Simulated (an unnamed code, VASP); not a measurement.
## Cross-check of Zn13Se14 (Se_Zn) between VASP and the unnamed code

Wanted: the spread between two codes on one cell, functional and k mesh. The structure shown is the end of the unnamed-code relaxation below.

Method: plane waves, with VASP 6.6.1 beside it; r2SCAN, in the unnamed code.

## (1) Set-up

The cell holds 54 atoms: 26 Zn and 28 Se. Cell: a = 12.017 Å, b = 12.017 Å, c = 12.017 Å, α = 60.0°, β = 60.0°, γ = 60.0°. It derives from ZnSe (ZnSe (F-43m)). Nearest the centre at fractional (0.333, 0.667, 0.667): Se44 at 0.87 Å, Se43 at 2.41 Å, Se45 at 2.53 Å, Se35 at 2.78 Å, Se41 at 2.78 Å, Zn17 at 3.94 Å, Zn11 at 3.96 Å, Zn25 at 3.97 Å.

Structure file:

```xyz
54
Lattice="0.0000 8.4973 8.4973 8.4973 0.0000 8.4973 8.4973 8.4973 0.0000" Properties=species:S:1:pos:R:3 pbc="T T T"
Zn    8.5049   16.9859    8.5111
Zn    2.8305    2.8274    0.0234
Zn    5.7074   14.0403    8.6103
Zn   11.3317    8.5000    2.8621
Zn    5.6459    2.8145    2.8878
Zn    8.5051    5.6736    2.9113
Zn    5.7444    8.4985   14.1267
Zn    8.5207    2.8363    5.6904
Zn   11.3306   14.1051   14.1773
Zn   16.9764   11.3233   11.3319
Zn   11.2237    5.6979   11.3021
Zn    5.6504    8.3943    2.8580
Zn    2.8325    2.9129    5.6291
Zn    5.6677    5.6890    5.6905
Zn    8.4396    8.4987    5.6800
Zn    5.7243    2.8927    8.4601
Zn    8.5458    5.7141    8.5935
Zn    8.4788   14.1446    5.6678
Zn    2.8191    8.4849    5.6705
Zn   14.1187   11.2870   14.1618
Zn   11.3202   14.1707    8.5109
Zn    5.6589    8.4962    8.5207
Zn    8.3745   11.3732    8.6104
Zn   14.1550   14.1446   11.3320
Zn    8.5290    8.3919   11.3021
Zn   11.2258   11.3158   11.3552
Se    1.4061    1.3966    1.4356
Se    4.2161    4.2154    1.4772
Se    7.0955    7.0456    1.4359
Se    4.2296    1.3982    4.2995
Se    7.0719    4.2403    4.2849
Se    9.9234    7.0917    4.3143
Se    7.0968    1.4067    7.0875
Se    9.9081    4.2487    7.1157
Se   12.9998    6.8749    6.9732
Se    1.3800    4.2547    4.2256
Se    4.2079    7.0419    4.2548
Se    7.0241    9.8882    4.2123
Se    4.2383    4.2651    7.0875
Se    7.0802    7.0765    7.1158
Se    9.7071   10.1678    6.9739
Se    7.0840    4.2522    9.9165
Se    9.9432    7.1117    9.9036
Se   11.7844    8.9522    7.9152
Se   12.8120    9.9804    9.9210
Se    1.3915    7.0573    7.0826
Se    4.2208    9.8866    7.0969
Se    7.0399   12.7053    7.0644
Se    4.2284    7.0717    9.9330
Se    7.0468    9.8820    9.9746
Se    9.8771   12.7613    9.9334
Se    7.0862    7.0456   12.7230
Se    9.8733    9.8736   12.7520
Se   12.7199   12.6895   12.7095
```

## (2) the unnamed code: relaxation, r2SCAN

The unnamed code runs on its PAW soft_1 files.

This run makes the geometry at which the two programs are then compared.

File input.yaml:

```yaml
crystal:
  lattice:
    - [0.0, 2.8324425, 2.8324425]
    - [2.8324425, 0.0, 2.8324425]
    - [2.8324425, 2.8324425, 0.0]
  atoms:
    - { symbol: Zn, position: [0.0, 0.0, 0.0] }
    - { symbol: Se, position: [0.25, 0.25, 0.25] }
  supercell: [3, 3, 3]
  defects: [{ substitution: { at: 34, symbol: Se } }]
basis:
  ecutwfc: 500
  xc_grid: 2
hamiltonian:
  xc: r2scan
  pseudopotentials: { kind: paw, paw: { folder: soft_1 } }
kpoints:
  mp_grid: { grid: [1, 1, 1], shift: [0.25, 0.25, 0.25] }
scf:
  occupations: { method: fixed }
  max_iter: 80
output:
  forces: true
  charged_corrections: { epsilon: 7.48, static_epsilon: 10.54 }
relax:
  f_tol: 0.02
  max_steps: 80
  random_displacement: { amplitude: 0.05, seed: 5046 }
checkpoint:
  write: "../q0.relax.run"
  compress: false
  write_wavefunctions: true
  write_every: 100000
```

Launch:

```
$ dft run input.yaml --threads 32 --pin off --max-ram 56524MiB --backend cuda --events-out ev --progress --plain --runs-dir out --max-vram 78GiB
```

What it wrote:

```text
Engine: dft, aarch64-unknown-linux-gnu
[...]
Pseudopotential: Zn, paw, valence charge 12, recommended cutoff 500 eV (meta_gga), soft_1/Zn.paw
Pseudopotential: Se, paw, valence charge 16, recommended cutoff 500 eV (meta_gga), soft_1/Se.paw
Functional definition: r2SCAN
[...]
Crystal: 54 atoms, lattice volume = 1227.092 Å³
Basis set: ecut = 500 eV, 30923 PW (Γ), exchange–correlation on 180×180×180 points (8 copies of the dense FFT grid, shifted against one another)
Bands: 456, of which v1, the nominal top of the filled ones, is band 380 counted from 1 (379 counted from 0)
[...]
k-points: 1
[...]
Functional: x = r2scan, c = r2scan; τ floored in thin density (d = 2e-4 eV/Å³)
[...]
relax step   1: F+E_penalty+E_count = -239891.65530608 eV  Δ(F+E_penalty+E_count) = +0.000e0 eV  max|allowed force component| = 3.939e0 eV/Å  Δτ_max = 0.0000 Å  (22 SCF iters, dr2 threshold 1.00e-5 eV [...]
[...]
relax step   9: F+E_penalty+E_count = -239895.01453550 eV  Δ(F+E_penalty+E_count) = -8.797e-4 eV  max|allowed force component| = 3.292e-2 eV/Å  Δτ_max = 0.0118 Å  (6 SCF iters, dr2 threshold 1.35e-6 e [...]
[...]
relax step  10: F+E_penalty+E_count = -239895.01382889 eV  Δ(F+E_penalty+E_count) = +7.066e-4 eV  max|allowed force component| = 5.893e-2 eV/Å  Δτ_max = 0.0204 Å  (8 SCF iters, rejected (line search))
[...]
relax step  11: F+E_penalty+E_count = -239895.01479703 eV  Δ(F+E_penalty+E_count) = -2.615e-4 eV  max|allowed force component| = 5.727e-3 eV/Å  Δτ_max = 0.0099 Å  (8 SCF iters, accepted)
[...]
SCF converged after 2 iterations
[...]
--- Relaxed structure (11 steps of the walk, 9 accepted, 0 SCFs on fresh bases) ---
[...]
```

Run time: 13 s. Hardware: 1 × NVIDIA GB200 (shared by up to 2 runs) with 32 threads of Arm Neoverse V2, shared host; peak memory 2.1 GiB.

## (3) VASP: single point, r2SCAN

The same cell, functional and mesh now go to VASP, with its own data sets.

Lines of VASP's logs that name or quote its potential files are left out.

File INCAR:

```
SYSTEM = Zn13Se14
PREC = Accurate
ENCUT = 440
EDIFF = 1E-06
NELM = 120
ISMEAR = 0
SIGMA = 0.01
LREAL = Auto
ALGO = Normal
METAGGA = R2SCAN
LASPH = .TRUE.
NBANDS = 280
LORBIT = 11
LWAVE = .FALSE.
LCHARG = .FALSE.
ISIF = 2
ISYM = 0
GGA_COMPAT = .FALSE.
EFERMI = MIDGAP
LMIXTAU = .TRUE.
NCORE = 2
```

File POSCAR:

```
Zn13Se14
1.0
    0.0000000000      8.4973275000      8.4973275000
    8.4973275000      0.0000000000      8.4973275000
    8.4973275000      8.4973275000      0.0000000000
Zn Se
26 28
Direct
    0.9998480000      0.0017700000      0.9991260000
    0.0011900000      0.0015600000      0.3315500000
    0.9969700000      0.0163200000      0.6553500000
    0.0017900000      0.3350300000      0.9985300000
    0.0033200000      0.3365300000      0.3279000000
    0.0046900000      0.3379200000      0.6630000000
    0.9933000000      0.6691900000      0.0068400000
    0.0003530000      0.6693200000      0.3334300000
    0.9974800000      0.6709600000      0.6624700000
    0.3341500000      0.9994310000      0.9984200000
    0.3398900000      0.9901900000      0.3306600000
    0.3296300000      0.0067100000      0.6582500000
    0.3359600000      0.3265000000      0.0068400000
    0.3360900000      0.3335900000      0.3334100000
    0.3377000000      0.3307500000      0.6624600000
    0.3311900000      0.6644300000      0.0092300000
    0.3390400000      0.6722800000      0.3334200000
    0.6668900000      0.0001150000      0.9977000000
    0.6670500000      0.0002760000      0.3314900000
    0.6666900000      0.9999331000      0.6616100000
    0.6685300000      0.3330700000      0.9991360000
    0.6683300000      0.3344200000      0.3315400000
    0.6831000000      0.3302100000      0.6553400000
    0.6661800000      0.6674100000      0.9984100000
    0.6569700000      0.6731100000      0.3306200000
    0.6734600000      0.6628700000      0.6582300000
    0.0839200000      0.0850300000      0.0804400000
    0.0868800000      0.0869600000      0.4092100000
    0.0815500000      0.0874300000      0.7476000000
    0.0863800000      0.4196000000      0.0781600000
    0.0855100000      0.4187500000      0.4135000000
    0.0872400000      0.4204900000      0.7473400000
    0.0822300000      0.7518600000      0.0833200000
    0.0856900000      0.7517200000      0.4143100000
    0.0499200000      0.7707200000      0.7591500000
    0.4178000000      0.0794900000      0.0829100000
    0.4171200000      0.0836000000      0.4116000000
    0.4163900000      0.0793300000      0.7472900000
    0.4186200000      0.4154700000      0.0833100000
    0.4184900000      0.4189300000      0.4143000000
    0.4374700000      0.3832500000      0.7591200000
    0.4168800000      0.7501300000      0.0835400000
    0.4161300000      0.7493600000      0.4208000000
    0.2990900000      0.6324000000      0.7544400000
    0.4171500000      0.7503900000      0.7573800000
    0.7501400000      0.0833700000      0.0803900000
    0.7509800000      0.0842100000      0.4125100000
    0.7490500000      0.0823200000      0.7461600000
    0.7517900000      0.4171700000      0.0804400000
    0.7537500000      0.4201000000      0.4092000000
    0.7542100000      0.4147900000      0.7475900000
    0.7462600000      0.7510300000      0.0829000000
    0.7503700000      0.7503400000      0.4115900000
    0.7460600000      0.7496400000      0.7472900000
```

File KPOINTS:

```
Points of the shifted mesh
1
Reciprocal
 0.2500000000  0.2500000000  0.2500000000 1
```

PAW data sets: Zn and Se (PBE family, release 64).

Launch:

```
$ mpirun -np 8 vasp_std
```

What it wrote:

```text
[banner, memory and clock lines left out]
running    8 mpi-ranks, on    1 nodes
[...]
|                                                                             |
|               ----> ADVICE to this user running VASP <----                  |
|                                                                             |
|     You enforced a specific xc type in the INCAR file but a different       |
|     [... a line on the potential file left out ...]
|     I HOPE YOU KNOW WHAT YOU ARE DOING!                                     |
|                                                                             |

 LDA part: xc-table for (None), standard interpolation
 POSCAR, INCAR and KPOINTS ok, starting setup
[...]
entering main loop
       N       E                     dE             d eps       ncg     rms          rms(c)
DAV:   1     0.372611671663E+04    0.37261E+04   -0.19202E+05   560   0.179E+03
DAV:   2     0.583477392824E+02   -0.36678E+04   -0.35498E+04   560   0.452E+02
DAV:   3    -0.684165988632E+03   -0.74251E+03   -0.71006E+03   616   0.183E+02
DAV:   4    -0.745310800778E+03   -0.61145E+02   -0.60351E+02   624   0.509E+01
[...]
DAV:  23    -0.671502411487E+03   -0.19016E-04   -0.82152E-06   456   0.842E-03    0.500E-03
DAV:  24    -0.671502413523E+03   -0.20365E-05   -0.33261E-07   304   0.216E-03    0.381E-03
DAV:  25    -0.671502414488E+03   -0.96512E-06   -0.13104E-07   304   0.133E-03
   1 F= -.67150241E+03 E0= -.67150241E+03  d E =0.000000E+00
```

Hardware: 8 MPI ranks of Intel Xeon Platinum 8488C (Sapphire Rapids), shared host.

From OUTCAR (step 3):

```text
  Total        9.8297166      9.8248319      9.2199678     -4.0816002     -6.2599785     -6.2577757
  in kB       12.8343688     12.8279909     12.0382379     -5.3292241     -8.1734678     -8.1705917
  external PRESSURE =      12.5668659 kB  Pullay stress =       0.0000000 kB

 POSITION                                       TOTAL-FORCE (eV/Angst)
 -----------------------------------------------------------------------------------
      8.50494     16.98594      8.51108         0.014226     -0.012719      0.012250
      2.83054      2.82740      0.02337         0.003775     -0.002948      0.002964
      5.70740     14.04030      8.61026        -0.010313     -0.004101      0.008286
     11.33170      8.50005      2.86207         0.000379      0.001636     -0.005431
      5.64588      2.81448      2.88782        -0.006442     -0.007801      0.010463
      8.50515      5.67358      2.91127         0.012284      0.012208     -0.004246
      5.74445      8.49852     14.12672        -0.000418     -0.009371      0.004352
      8.52070      2.83626      5.69043         0.003445     -0.012591     -0.003096
     11.33059     14.10514     14.17728         0.001346     -0.004669      0.010115
     16.97639     11.32328     11.33187        -0.008321     -0.005446     -0.005441
     11.22370      5.69788     11.30213         0.015597     -0.011880      0.005767
      5.65038      8.39434      2.85799        -0.003398      0.006870     -0.000210
      2.83250      2.91288      5.62914        -0.009682     -0.002005      0.007236
      5.66772      5.68896      5.69049        -0.012230      0.003109     -0.003285
[...]
-----------------------------------------------------------------------------------
    total drift:                               -0.054059     -0.046535      0.109296

  FREE ENERGIE OF THE ION-ELECTRON SYSTEM (eV)
  ---------------------------------------------------
  free  energy   TOTEN  =      -671.5024144882 eV

  energy  without entropy=     -671.5024144882  energy(sigma->0) =     -671.50241449

[... 3 further parts left out ...]
[key lines of the parts left out:]
E-fermi :   2.5076
```

The run ends at a pressure of 1.26 GPa, with forces up to 0.023 eV/Å.

## (4) Side by side

Known differences besides the potentials themselves: VASP keeps PBE cores, the unnamed code makes them for the functional; fixed occupations in the unnamed code, narrow Gaussian smearing in VASP; the data sets hold 760 valence electrons in the unnamed code (on its PAW soft_1 files) and 480 in VASP; the cutoff is 500 eV in the unnamed code and 440 eV in VASP (PREC = Accurate, projectors in real space). Total energies have different zeros and are not compared.

The two programs side by side:

| quantity | unnamed code | VASP | difference |
| --- | --- | --- | --- |
| gap on the k mesh (eV) | 1.675 | 1.667 | +0.008 |

The largest component of a force difference here is 16 meV/Å. A gap on the mesh is an upper bound, since the band edges may lie between its points.

## (5) Results

| Item | Value |
| --- | --- |
| difference in gap on the k mesh (single point, r2SCAN) | 0.0076 eV |
| r.m.s. force difference (single point, r2SCAN) | 6.1 meV/Å |

**Reading.** The r.m.s. force difference is 6.1 meV/Å (single point, r2SCAN), within the 12 meV/Å picked in this series as the mark of a large difference. The data sets hold unlike numbers of valence electrons (760 in the unnamed code and 480 in VASP), so part of the differences may come from the potentials. How closely two codes agree says nothing of how well the functional describes the real material.

[Lines on the potential files, build, host, timing and source positions are cut from VASP's logs without a mark.]

[Logs are printed without paths, hosts, clocks, repeated set-up lines and the standing remarks that a program may print on its own settings, such as how far it seeks lower states.]

[Hosts, paths, dates, database ids (printed as entryN), source tags and the programs' standing remarks are cut or masked in the printed files.]

[VASP runs that did not converge can be left out without a line of their own.]
